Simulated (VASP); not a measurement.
# Te3As2 (C2/m) in VASP: single point with PBEsol

Aim: the single point of Te3As2 with PBEsol.

Program: VASP 6.6.1. These are calculated values, not measurements. Logs are shortened: lines on timing, memory, paths and dates and some standing lists are left out, and cuts for length are marked.

### 1 The cell of the first run

The structure is monoclinic, space group C2/m (No. 12). Conventional cell: a = 14.357 Å, b = 4.020 Å, c = 9.899 Å, α = 90.00°, β = 95.11°, γ = 90.00°. Te (site symmetry m) has 3 As at 2.74 to 2.99 Å and 3 Te at 3.69 to 3.76 Å within 3.8 Å. Within 3.5 Å of Te (site symmetry m) lie 5 As at 2.65 to 3.26 Å. Within 3.8 Å of Te (site symmetry m) lie 3 As at 2.76 to 2.82 Å and 3 Te at 3.74 to 3.76 Å. As (site symmetry m) has 6 Te at 2.76 to 2.99 Å within 3.6 Å. Within 3.6 Å of As (site symmetry m) lie 5 Te at 2.65 to 3.26 Å and 1 As at 3.56 Å.

### 2 Single point, PBEsol

Contents of INCAR:

```
SYSTEM = Te3As2
  ALGO = Normal
  EDIFF = 1E-7
  ENCUT = 520
  GGA = PS
  ISIF = 2
  ISMEAR = 0
  LASPH = .TRUE.
  LCHARG = .FALSE.
  LREAL = .FALSE.
  LWAVE = .FALSE.
  NBANDS = 39
  NELM = 100
  PREC = Accurate
  SIGMA = 0.01
```

Contents of KPOINTS:

```
k-points
0
G
  5 5 2
  0 0 0
```

Contents of POSCAR:

```
Te3As2
1.0
    7.1786500000     -2.0099500000      0.0000000000
    7.1786500000      2.0099500000      0.0000000000
   -0.8811690000      0.0000000000      9.8597030000
Te As
6 4
Direct
    0.0289000000      0.0289000000      0.2868000000
    0.9711000000      0.9711000000      0.7132000000
    0.7777000000      0.7777000000      0.3390000000
    0.2223000000      0.2223000000      0.6610000000
    0.3744000000      0.3744000000      0.0355000000
    0.6256000000      0.6256000000      0.9645000000
    0.2026000000      0.2026000000      0.1408000000
    0.7974000000      0.7974000000      0.8592000000
    0.6133000000      0.6133000000      0.4406000000
    0.3867000000      0.3867000000      0.5594000000
```

Potentials or basis: VASP PAW PBE potentials, release 64 (Te, As).

Launch:

```sh
$ cat potpaw_PBE.64/Te/POTCAR potpaw_PBE.64/As/POTCAR > POTCAR
$ mpirun -np 1 vasp_std > vasp.out
```

OUTCAR:

```text
SYSTEM = Te3As2
   EDIFF = 1E-7
   ENCUT = 520
   GGA = PS
   ISIF = 2
   ISMEAR = 0
   LASPH = .TRUE.
   LREAL = .FALSE.
   NELM = 100
   PREC = Accurate

 ion  position               nearest neighbor table
   1  0.029  0.029  0.287-   9 2.74   9 2.74   7 2.99
   2  0.971  0.971  0.713-  10 2.74  10 2.74   8 2.99
   3  0.778  0.778  0.339-   9 2.65   7 2.95   7 2.95  10 3.26  10 3.26
   4  0.222  0.222  0.661-  10 2.65   8 2.95   8 2.95   9 3.26   9 3.26
   5  0.374  0.374  0.035-   7 2.76   8 2.82   8 2.82
   6  0.626  0.626  0.965-   8 2.76   7 2.82   7 2.82
   7  0.203  0.203  0.141-   5 2.76   6 2.82   6 2.82   3 2.95   3 2.95   1 2.99
   8  0.797  0.797  0.859-   6 2.76   5 2.82   5 2.82   4 2.95   4 2.95   2 2.99
   9  0.613  0.613  0.441-   3 2.65   1 2.74   1 2.74   4 3.26   4 3.26
  10  0.387  0.387  0.559-   4 2.65   2 2.74   2 2.74   3 3.26   3 3.26

  LATTYP: Found a base centered monoclinic cell.
 ALAT       =    14.3573000000
 B/A-ratio  =     0.2799899703
 C/A-ratio  =     0.6894750443
 COS(beta)  =    -0.0890159607

  Lattice vectors:

 A1 = (   7.1786500000,  -2.0099500000,   0.0000000000)
 A2 = (   7.1786500000,   2.0099500000,   0.0000000000)
 A3 = (  -0.8811690000,   0.0000000000,   9.8597030000)

Analysis of symmetry for initial positions (statically):
=====================================================================
 Subroutine PRICEL returns:
 Original cell was already a primitive cell.

 Routine SETGRP: Setting up the symmetry group for a
 base centered monoclinic supercell.

 Subroutine GETGRP returns: Found  4 space group operations
 (whereof  4 operations were pure point group operations)
 out of a pool of  4 trial point group operations.

The static configuration has the point symmetry C_2h.

Analysis of symmetry for dynamics (positions and initial velocities):
=====================================================================
 Subroutine PRICEL returns:
 Original cell was already a primitive cell.

 Routine SETGRP: Setting up the symmetry group for a
 base centered monoclinic supercell.

 Subroutine GETGRP returns: Found  4 space group operations
 (whereof  4 operations were pure point group operations)
 out of a pool of  4 trial point group operations.

The dynamic configuration has the point symmetry C_2h.

 Subroutine INISYM returns: Found  4 space group operations
 (whereof  4 operations are pure point group operations),
 and found     1 'primitive' translations

[... 110 lines left out ...]
   ISYM   =      2    0-nonsym 1-usesym 2-fastsym
   POTIM  = 0.5000    time-step for ionic-motion
   TEBEG  =    0.0;   TEEND  =   0.0 temperature during run
   PSTRESS=    0.0 pullay stress
   NELECT =      56.0000    total number of electrons
   NUPDOWN=      -1.0000    fix difference up-down
   EMIN   =  10.00;   EMAX   =-10.00  energy-range for DOS
   EFERMI =   0.00;   METHOD = LEGACY
   ISMEAR =     0;   SIGMA  =   0.01  broadening in eV -4-tet -1-fermi 0-gaus
   EFERMI_NEDOS =   21; number of points for ismear=-14 and -15
   IALGO  =     38    algorithm
   IMIX   =      4    mixing-type and parameters
     AMIX     =   0.40;   BMIX     =  1.00
     AMIX_MAG =   1.60;   BMIX_MAG =  1.00
  volume/ion in A,a.u.               =      28.45       192.01
  Fermi-wavevector in a.u.,A,eV,Ry     =   0.952278  1.799544 12.338206  0.906833
  Thomas-Fermi vector in A             =   2.080826
   LORBIT       =      0    0 simple, 1 ext, 2 COOP (PROOUT), +10 PAW based schemes
   GGA     = PS    functional components
   LHFCALC =     F    Hartree Fock is set to
   AEXX    =    0.0000 exact exchange contribution
   IVDW    =     0    specifies the selected vdW correction
   LEPSILON=     F    determine dielectric tensor
   LRPA    =     F    only Hartree local field effects (RPA)
 non-spin polarized calculation
 Gauss-broadening in eV      SIGMA  =   0.01
  energy-cutoff  :      520.00
  volume of cell :      284.53
 maximum number of plane-waves:      7688
   NGX = 27   NGY = 27   NGZ = 37

 number of electron      56.0000000 magnetization

 Free energy of the ion-electron system (eV)
  ---------------------------------------------------
  ext. energy  EPLUGINS =         0.00000000
  ---------------------------------------------------
  free energy    TOTEN  =       -41.67043253 eV

  energy without entropy =      -41.67043253  energy(sigma->0) =      -41.67043253

 E-fermi :   5.5538     XC(G=0):  -9.5883

 val. band max:        5.5100677095   @ k =  -0.4000   0.4000   0.0000
 cond. band min:       5.9323861341   @ k =   0.4000   0.4000   0.5000
 fundamental gap:      0.4223184246
 Fermi energy:         5.5537882816

 k-point     1 :       0.0000    0.0000    0.0000
  band No.  band energies     occupation
      1      -8.4217      2.00000
      2      -7.4531      2.00000
      3      -7.3447      2.00000
      4      -6.1077      2.00000
      5      -5.7194      2.00000
      6      -5.5634      2.00000
[... 745 lines left out ...]
     38       8.6849      0.00000
     39       9.4929      0.00000

------------------------ aborting loop because EDIFF is reached ----------------------------------------

  FORCE on cell =-STRESS in cart. coord.  units (eV):
  Direction    XX          YY          ZZ          XY          YZ          ZX
  --------------------------------------------------------------------------------------
  -------------------------------------------------------------------------------------
  Total       -0.8293159     -1.1269516     -1.0860752      0.0000000      0.0000000     -0.6294163
  in kB       -4.6699120     -6.3459109     -6.1157346      0.0000000      0.0000000     -3.5442692
  external PRESSURE =      -5.7105192 kB  Pullay stress =       0.0000000 kB

 VOLUME and BASIS-vectors are now :
 -----------------------------------------------------------------------------
  energy-cutoff  :      520.00
  volume of cell :      284.53
      direct lattice vectors                 reciprocal lattice vectors
     7.178650000 -2.009950000  0.000000000     0.069650979 -0.248762407  0.006224760
     7.178650000  2.009950000  0.000000000     0.069650979  0.248762407  0.006224760
    -0.881169000  0.000000000  9.859703000     0.000000000  0.000000000  0.101422933

 POSITION                                       TOTAL-FORCE (eV/Angst)
 -----------------------------------------------------------------------------------
      0.16221      0.00000      2.82776         0.034677      0.000000     -0.121479
     13.31392      0.00000      7.03194        -0.034677      0.000000      0.121479
     10.86696      0.00000      3.34244         0.146253      0.000000     -0.052032
      2.60918      0.00000      6.51726        -0.146253      0.000000      0.052032
      5.34409      0.00000      0.35002         0.024369      0.000000      0.006194
      8.13204      0.00000      9.50968        -0.024369      0.000000     -0.006194
      2.78472      0.00000      1.38825        -0.036423      0.000000      0.136493
     10.69141      0.00000      8.47146         0.036423      0.000000     -0.136493
      8.41709      0.00000      4.34419         0.002670      0.000000      0.212937
      5.05904      0.00000      5.51552        -0.002670      0.000000     -0.212937
 -----------------------------------------------------------------------------------
    total drift:                               -0.000000     -0.000000     -0.000000

  FREE ENERGIE OF THE ION-ELECTRON SYSTEM (eV)
  ---------------------------------------------------
  free  energy   TOTEN  =       -41.6704325302 eV

  energy  without entropy=      -41.6704325302  energy(sigma->0) =      -41.67043253
```

Wall time 7.1 min (1 thread of Intel Xeon 8259CL, shared host); peak memory 0.58 GiB.

Results:

* Free energy: -41.6704 eV
* Pressure: -0.6 GPa
* Largest force: 0.213 eV/Å
* Band gap on the k mesh: 0.42 eV (least direct gap 0.50 eV)

Forces on the atoms (eV/Å):
```
Te   0.035  0.000 -0.121
Te  -0.035  0.000  0.121
Te   0.146  0.000 -0.052
Te  -0.146  0.000  0.052
Te   0.024  0.000  0.006
Te  -0.024  0.000 -0.006
As  -0.036  0.000  0.136
As   0.036  0.000 -0.136
As   0.003  0.000  0.213
As  -0.003  0.000 -0.213
```

Stress tensor (GPa, compression positive):
```
-0.47  0.00 -0.35
 0.00 -0.63  0.00
-0.35  0.00 -0.61
```

Caveat: semilocal functionals underestimate gaps, and a narrow one can read as zero; the PAW data sets were made with another functional, which shifts forces and pressure a little; spin-orbit coupling is left out, which moves the levels of the heavy elements.
